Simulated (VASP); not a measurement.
# Li3Pd2 in VASP: reference runs

How does Li3Pd2 come out in PBE? The cell is run as given.

All numbers are computed with VASP 6.6.1; they aren't measurements. Logs are shortened: lines on timing, memory, paths and dates and some standing lists are left out, and cuts for length are marked.

### 1 The cell of the first run

The cell holds a slab with vacuum, 5 atoms: a = 2.767 Å, b = 2.767 Å, c = 23.298 Å, α = 90.00°, β = 90.00°, γ = 120.00°.

### 2 Single point, PBE (the (0 0 1) slab of LiPd, cut from the database cell, not relaxed)

The input, INCAR:

```
SYSTEM = Li3Pd2
PREC = Accurate ; ENCUT = 520
EDIFF = 1E-7 ; ISMEAR = -1
SIGMA = 0.05 ; LREAL = .FALSE.
LASPH = .TRUE. ; NELM = 100
ALGO = Normal ; ISIF = 2
LWAVE = .FALSE. ; LCHARG = .TRUE.
LDIPOL = .TRUE. ; IDIPOL = 3
DIPOL = 0.5 0.5 0.500 ; GGA = PE
LELF = .TRUE. ; LVHAR = .TRUE.
LVACPOTAV = .TRUE. ; NBANDS = 22
```

The input, KPOINTS:

```
regular mesh
0
G
  11 11 1
  0 0 0
```

The input, POSCAR:

```
Li3Pd2
1.0
    2.7669990074      0.0000000000      0.0000000000
   -1.3834995037      2.3962914327      0.0000000000
    0.0000000000      0.0000000000     23.2980000000
Li Pd
3 2
Direct
    0.6666666667      0.3333333334      0.3219160443
    0.6666666667      0.3333333334      0.5000000000
    0.6666666667      0.3333333334      0.6780839557
    0.0000000000      0.0000000000      0.4109580221
    0.0000000000      0.0000000000      0.5890419779
```

Potentials or basis: VASP PAW PBE potentials, release 64 (Li_sv, Pd).

The run is started by

```console
$ cat potpaw_PBE.64/Li_sv/POTCAR potpaw_PBE.64/Pd/POTCAR > POTCAR
$ mpirun -np 1 vasp_std > vasp.out
```

OUTCAR:

```text
SYSTEM = Li3Pd2
   PREC = Accurate
   ENCUT = 520
   EDIFF = 1E-7
   ISMEAR = -1
   LREAL = .FALSE.
   LASPH = .TRUE.
   NELM = 100
   ISIF = 2
   GGA = PE

 ion  position               nearest neighbor table
   1  0.667  0.333  0.322-   4 2.62   4 2.62   4 2.62
   2  0.667  0.333  0.500-   4 2.62   5 2.62   4 2.62   5 2.62   4 2.62   5 2.62
   3  0.667  0.333  0.678-   5 2.62   5 2.62   5 2.62
   4  0.000  0.000  0.411-   1 2.62   1 2.62   1 2.62   2 2.62   2 2.62   2 2.62
   5  0.000  0.000  0.589-   3 2.62   3 2.62   3 2.62   2 2.62   2 2.62   2 2.62

  LATTYP: Found a hexagonal cell.
 ALAT       =     2.7669990074
 C/A-ratio  =     8.4199524242

  Lattice vectors:

 A1 = (   2.7669990074,   0.0000000000,   0.0000000000)
 A2 = (  -1.3834995037,   2.3962914327,   0.0000000000)
 A3 = (   0.0000000000,   0.0000000000,  23.2980000000)

Analysis of symmetry for initial positions (statically):
=====================================================================
 Subroutine PRICEL returns:
 Original cell was already a primitive cell.

 Routine SETGRP: Setting up the symmetry group for a
 hexagonal supercell.

 Subroutine GETGRP returns: Found 12 space group operations
 (whereof 12 operations were pure point group operations)
 out of a pool of 24 trial point group operations.

The static configuration has the point symmetry D_3h.

Analysis of symmetry for dynamics (positions and initial velocities):
=====================================================================
 Subroutine PRICEL returns:
 Original cell was already a primitive cell.

 Routine SETGRP: Setting up the symmetry group for a
 hexagonal supercell.

 Subroutine GETGRP returns: Found 12 space group operations
 (whereof 12 operations were pure point group operations)
 out of a pool of 24 trial point group operations.

The dynamic configuration has the point symmetry D_3h.

 Subroutine INISYM returns: Found 12 space group operations
 (whereof 12 operations are pure point group operations),
 and found     1 'primitive' translations

----------------------------------------------------------------------------------------

                                     Primitive cell

  volume of cell :     154.4782

  direct lattice vectors                    reciprocal lattice vectors
     2.766999007  0.000000000  0.000000000     0.361402370  0.208655756  0.000000000
    -1.383499504  2.396291433  0.000000000     0.000000000  0.417311512  0.000000000
     0.000000000  0.000000000 23.298000000     0.000000000  0.000000000  0.042922139

  length of vectors
     2.766999007  2.766999007 23.298000000     0.417311512  0.417311512  0.042922139

  position of ions in fractional coordinates (direct lattice)
     0.666666667  0.333333333  0.321916044
     0.666666667  0.333333333  0.500000000
     0.666666667  0.333333333  0.678083956
     0.000000000  0.000000000  0.410958022
     0.000000000  0.000000000  0.589041978

  ion indices of the primitive-cell ions
   primitive index   ion index
                 1           1
                 2           2
                 3           3
                 4           4
                 5           5

----------------------------------------------------------------------------------------

 KPOINTS: regular mesh

Automatic generation of k-mesh.
 Grid dimensions read from file:
 generate k-points for:   11   11    1

 Generating k-lattice:

  Cartesian coordinates                     Fractional coordinates (reciprocal lattice)
     0.032854761  0.018968705  0.000000000     0.090909091  0.000000000  0.000000000
     0.000000000  0.037937410  0.000000000     0.000000000  0.090909091  0.000000000
     0.000000000  0.000000000  0.042922139     0.000000000  0.000000000  1.000000000

  Length of vectors
     0.037937410  0.037937410  0.042922139

  Shift w.r.t. Gamma in fractional coordinates (k-lattice)
     0.000000000  0.000000000  0.000000000

 Subroutine IBZKPT returns following result:
 ===========================================

 Found     16 irreducible k-points:

 Following reciprocal coordinates:
            Coordinates               Weight
  0.000000  0.000000  0.000000      1.000000
  0.090909 -0.000000  0.000000      6.000000
  0.181818  0.000000  0.000000      6.000000
  0.272727  0.000000  0.000000      6.000000
  0.363636  0.000000  0.000000      6.000000
  0.454545  0.000000  0.000000      6.000000
[... 8 lines left out ...]
  0.272727  0.272727  0.000000      6.000000
  0.363636  0.272727  0.000000      6.000000
   k-points           NKPTS =     16   k-points in BZ     NKDIM =     16   number of bands    NBANDS=     22
   number of dos      NEDOS =    301   number of ions     NIONS =      5
   total plane-waves  NPLWV = 103680
   dimension x,y,z NGX =    24 NGY =   24 NGZ =  180
   dimension x,y,z NGXF=    48 NGYF=   48 NGZF=  360
   ions per type =               3   2
   NGX,Y,Z   is equivalent  to a cutoff of  14.42, 14.42, 12.84 a.u.
   NGXF,Y,Z  is equivalent  to a cutoff of  28.84, 28.84, 25.69 a.u.
 SYSTEM =  Li3Pd2
   PREC   = accura    normal or accurate (medium, high low for compatibility)
   ISTART =      0    job   : 0-new  1-cont  2-samecut
   ICHARG =      2    charge: 1-file 2-atom 10-const
   ISPIN  =      1    spin polarized calculation?
   LNONCOLLINEAR =      F non collinear calculations
   LSORBIT =      F    spin-orbit coupling
   LASPH  =      T    aspherical Exc in radial PAW
   ENCUT  =  520.0 eV  38.22 Ry    6.18 a.u.   5.14  5.14 43.32*2*pi/ulx,y,z
   NELM   =    100;   NELMIN=  2; NELMDL= -5     # of ELM steps
   EDIFF  = 0.1E-06   stopping-criterion for ELM
   LREAL  =      F    real-space projection
   EDIFFG = 0.1E-05   stopping-criterion for IOM
   NSW    =      0    number of steps for IOM
   IBRION =     -1    ionic relax: 0-MD 1-quasi-New 2-CG
   NFREE  =      0    steps in history (QN), initial steepest desc. (CG)
   ISIF   =      2    stress and relaxation
   ISYM   =      2    0-nonsym 1-usesym 2-fastsym
   POTIM  = 0.5000    time-step for ionic-motion
   TEBEG  =    0.0;   TEEND  =   0.0 temperature during run
   PSTRESS=    0.0 pullay stress
   NELECT =      29.0000    total number of electrons
   NUPDOWN=      -1.0000    fix difference up-down
   EMIN   =  10.00;   EMAX   =-10.00  energy-range for DOS
   EFERMI =   0.00;   METHOD = LEGACY
   ISMEAR =    -1;   SIGMA  =   0.05  broadening in eV -4-tet -1-fermi 0-gaus
   EFERMI_NEDOS =   21; number of points for ismear=-14 and -15
   IALGO  =     38    algorithm
   IMIX   =      4    mixing-type and parameters
     AMIX     =   0.40;   BMIX     =  1.00
     AMIX_MAG =   1.60;   BMIX_MAG =  1.00
  volume/ion in A,a.u.               =      30.90       208.49
  Fermi-wavevector in a.u.,A,eV,Ry     =   0.937386  1.771402 11.955334  0.878692
  Thomas-Fermi vector in A             =   2.064491
   LORBIT       =      0    0 simple, 1 ext, 2 COOP (PROOUT), +10 PAW based schemes
   GGA     = PE    functional components
   LHFCALC =     F    Hartree Fock is set to
   AEXX    =    0.0000 exact exchange contribution
   IVDW    =     0    specifies the selected vdW correction
   LEPSILON=     F    determine dielectric tensor
   LRPA    =     F    only Hartree local field effects (RPA)
 non-spin polarized calculation
  energy-cutoff  :      520.00
  volume of cell :      154.48
 maximum number of plane-waves:      4183
 NGX is ok and might be reduce to    24
   NGX = 11   NGY = 11   NGZ = 87

 number of electron      29.0000009 magnetization

 dipolmoment           0.000000      0.000000     -0.000000 electrons x Angstroem

 Free energy of the ion-electron system (eV)
  ---------------------------------------------------
  ext. energy  EPLUGINS =         0.00000000
  ---------------------------------------------------
  free energy    TOTEN  =       -17.36652241 eV

  energy without entropy =      -17.35298992  energy(sigma->0) =      -17.35975616

 E-fermi :   0.5715     XC(G=0):  -5.4357

 val. band max:        0.4991518272   @ k =   0.4545   0.0000   0.0000
 cond. band min:       0.6002017968   @ k =   0.1818   0.0909   0.0000
 fundamental gap:      0.1010499696
 Fermi energy:         0.5714933925

 k-point     1 :       0.0000    0.0000    0.0000
  band No.  band energies     occupation
      1     -45.9682      2.00000
      2     -45.9682      2.00000
      3     -45.1306      2.00000
      4      -5.3000      2.00000
      5      -5.0926      2.00000
      6      -3.2862      2.00000
[... 14 lines left out ...]
     21       4.1470      0.00000
     22       5.2456      0.00000

 k-point     2 :       0.0909   -0.0000    0.0000
  band No.  band energies     occupation
      1     -45.9653      2.00000
      2     -45.9653      2.00000
      3     -45.1276      2.00000
      4      -5.0472      2.00000
      5      -4.8265      2.00000
      6      -3.2024      2.00000
[... 14 lines left out ...]
     21       4.3732      0.00000
     22       5.4436      0.00000

 k-point     3 :       0.1818    0.0000    0.0000
  band No.  band energies     occupation
      1     -45.9574      2.00000
      2     -45.9574      2.00000
      3     -45.1194      2.00000
      4      -4.3838      2.00000
      5      -4.1415      2.00000
      6      -3.0019      2.00000
[... 14 lines left out ...]
     21       5.0514      0.00000
     22       6.0203      0.00000
[... 276 lines left out ...]
 k-point    15 :       0.2727    0.2727    0.0000
  band No.  band energies     occupation
      1     -45.9288      2.00000
      2     -45.9288      2.00000
      3     -45.0900      2.00000
      4      -2.9673      2.00000
      5      -2.8495      2.00000
      6      -2.7483      2.00000
[... 14 lines left out ...]
     21       6.7116      0.00000
     22       7.4005      0.00000

 k-point    16 :       0.3636    0.2727    0.0000
  band No.  band energies     occupation
      1     -45.9269      2.00000
      2     -45.9269      2.00000
      3     -45.0879      2.00000
      4      -2.8426      2.00000
      5      -2.7274      2.00000
      6      -2.6437      2.00000
[... 14 lines left out ...]
     21       6.8983      0.00000
     22       7.8336      0.00000

------------------------ aborting loop because EDIFF is reached ----------------------------------------

  FORCE on cell =-STRESS in cart. coord.  units (eV):
  Direction    XX          YY          ZZ          XY          YZ          ZX
  --------------------------------------------------------------------------------------
  -------------------------------------------------------------------------------------
  Total        2.1379375      2.1379375     -0.7448249     -0.0000000      0.0000000      0.0000000
  in kB       22.1737070     22.1737070     -7.7249824     -0.0000000      0.0000000      0.0000000
  external PRESSURE =      12.2074772 kB  Pullay stress =       0.0000000 kB

 VOLUME and BASIS-vectors are now :
 -----------------------------------------------------------------------------
  energy-cutoff  :      520.00
  volume of cell :      154.48
      direct lattice vectors                 reciprocal lattice vectors
     2.766999007  0.000000000  0.000000000     0.361402370  0.208655756  0.000000000
    -1.383499504  2.396291433  0.000000000     0.000000000  0.417311512  0.000000000
     0.000000000  0.000000000 23.298000000     0.000000000  0.000000000  0.042922139

 POSITION                                       TOTAL-FORCE (eV/Angst)
 -----------------------------------------------------------------------------------
      1.38350      0.79876      7.50000        -0.000000      0.000000      0.240736
      1.38350      0.79876     11.64900         0.000000      0.000000      0.000000
      1.38350      0.79876     15.79800         0.000000      0.000000     -0.240736
      0.00000      0.00000      9.57450        -0.000000     -0.000000     -0.318114
      0.00000      0.00000     13.72350        -0.000000     -0.000000      0.318114
 -----------------------------------------------------------------------------------
    total drift:                               -0.000000     -0.000000      0.000000

  FREE ENERGIE OF THE ION-ELECTRON SYSTEM (eV)
  ---------------------------------------------------
  free  energy   TOTEN  =       -17.3665224081 eV

  energy  without entropy=      -17.3529899199  energy(sigma->0) =      -17.35975616

 vacuum level on the upper side and lower side of the slab         4.241         4.241
```

Run time: 88 s. Hardware: 1 thread of Intel Xeon Platinum 8259CL at 2.50GHz (Skylake/Cascade Lake), shared host; peak memory 0.31 GiB.

What came out:

| Item | Value |
| --- | --- |
| Free energy | -17.3665 eV |
| Largest force | 0.318 eV/Å |
| Band gap on the k mesh | none (metal or under the smearing width) |
| Work function of the upper face | 3.67 eV |
| Work function of the lower face | 3.67 eV |

Forces on the atoms (eV/Å):
```
Li   0.000  0.000  0.241
Li   0.000  0.000  0.000
Li   0.000  0.000 -0.241
Pd   0.000  0.000 -0.318
Pd   0.000  0.000  0.318
```

Levels at points of the mesh, in eV from the Fermi level:
```csv
k point,band 11,band 12,band 13,band 14,band 15,band 16,band 17,band 18,band 19,band 20
"(0.00, 0.00, 0.00)",-2.55,-2.33,-1.30,-1.15,-1.15,-1.13,-1.13,-0.21,0.61,3.22
```

Caveat: the cutoff is under 1.25 times the usual one of these potentials, so pressure, stress and relaxed cells hold a basis-set (Pulay) error.
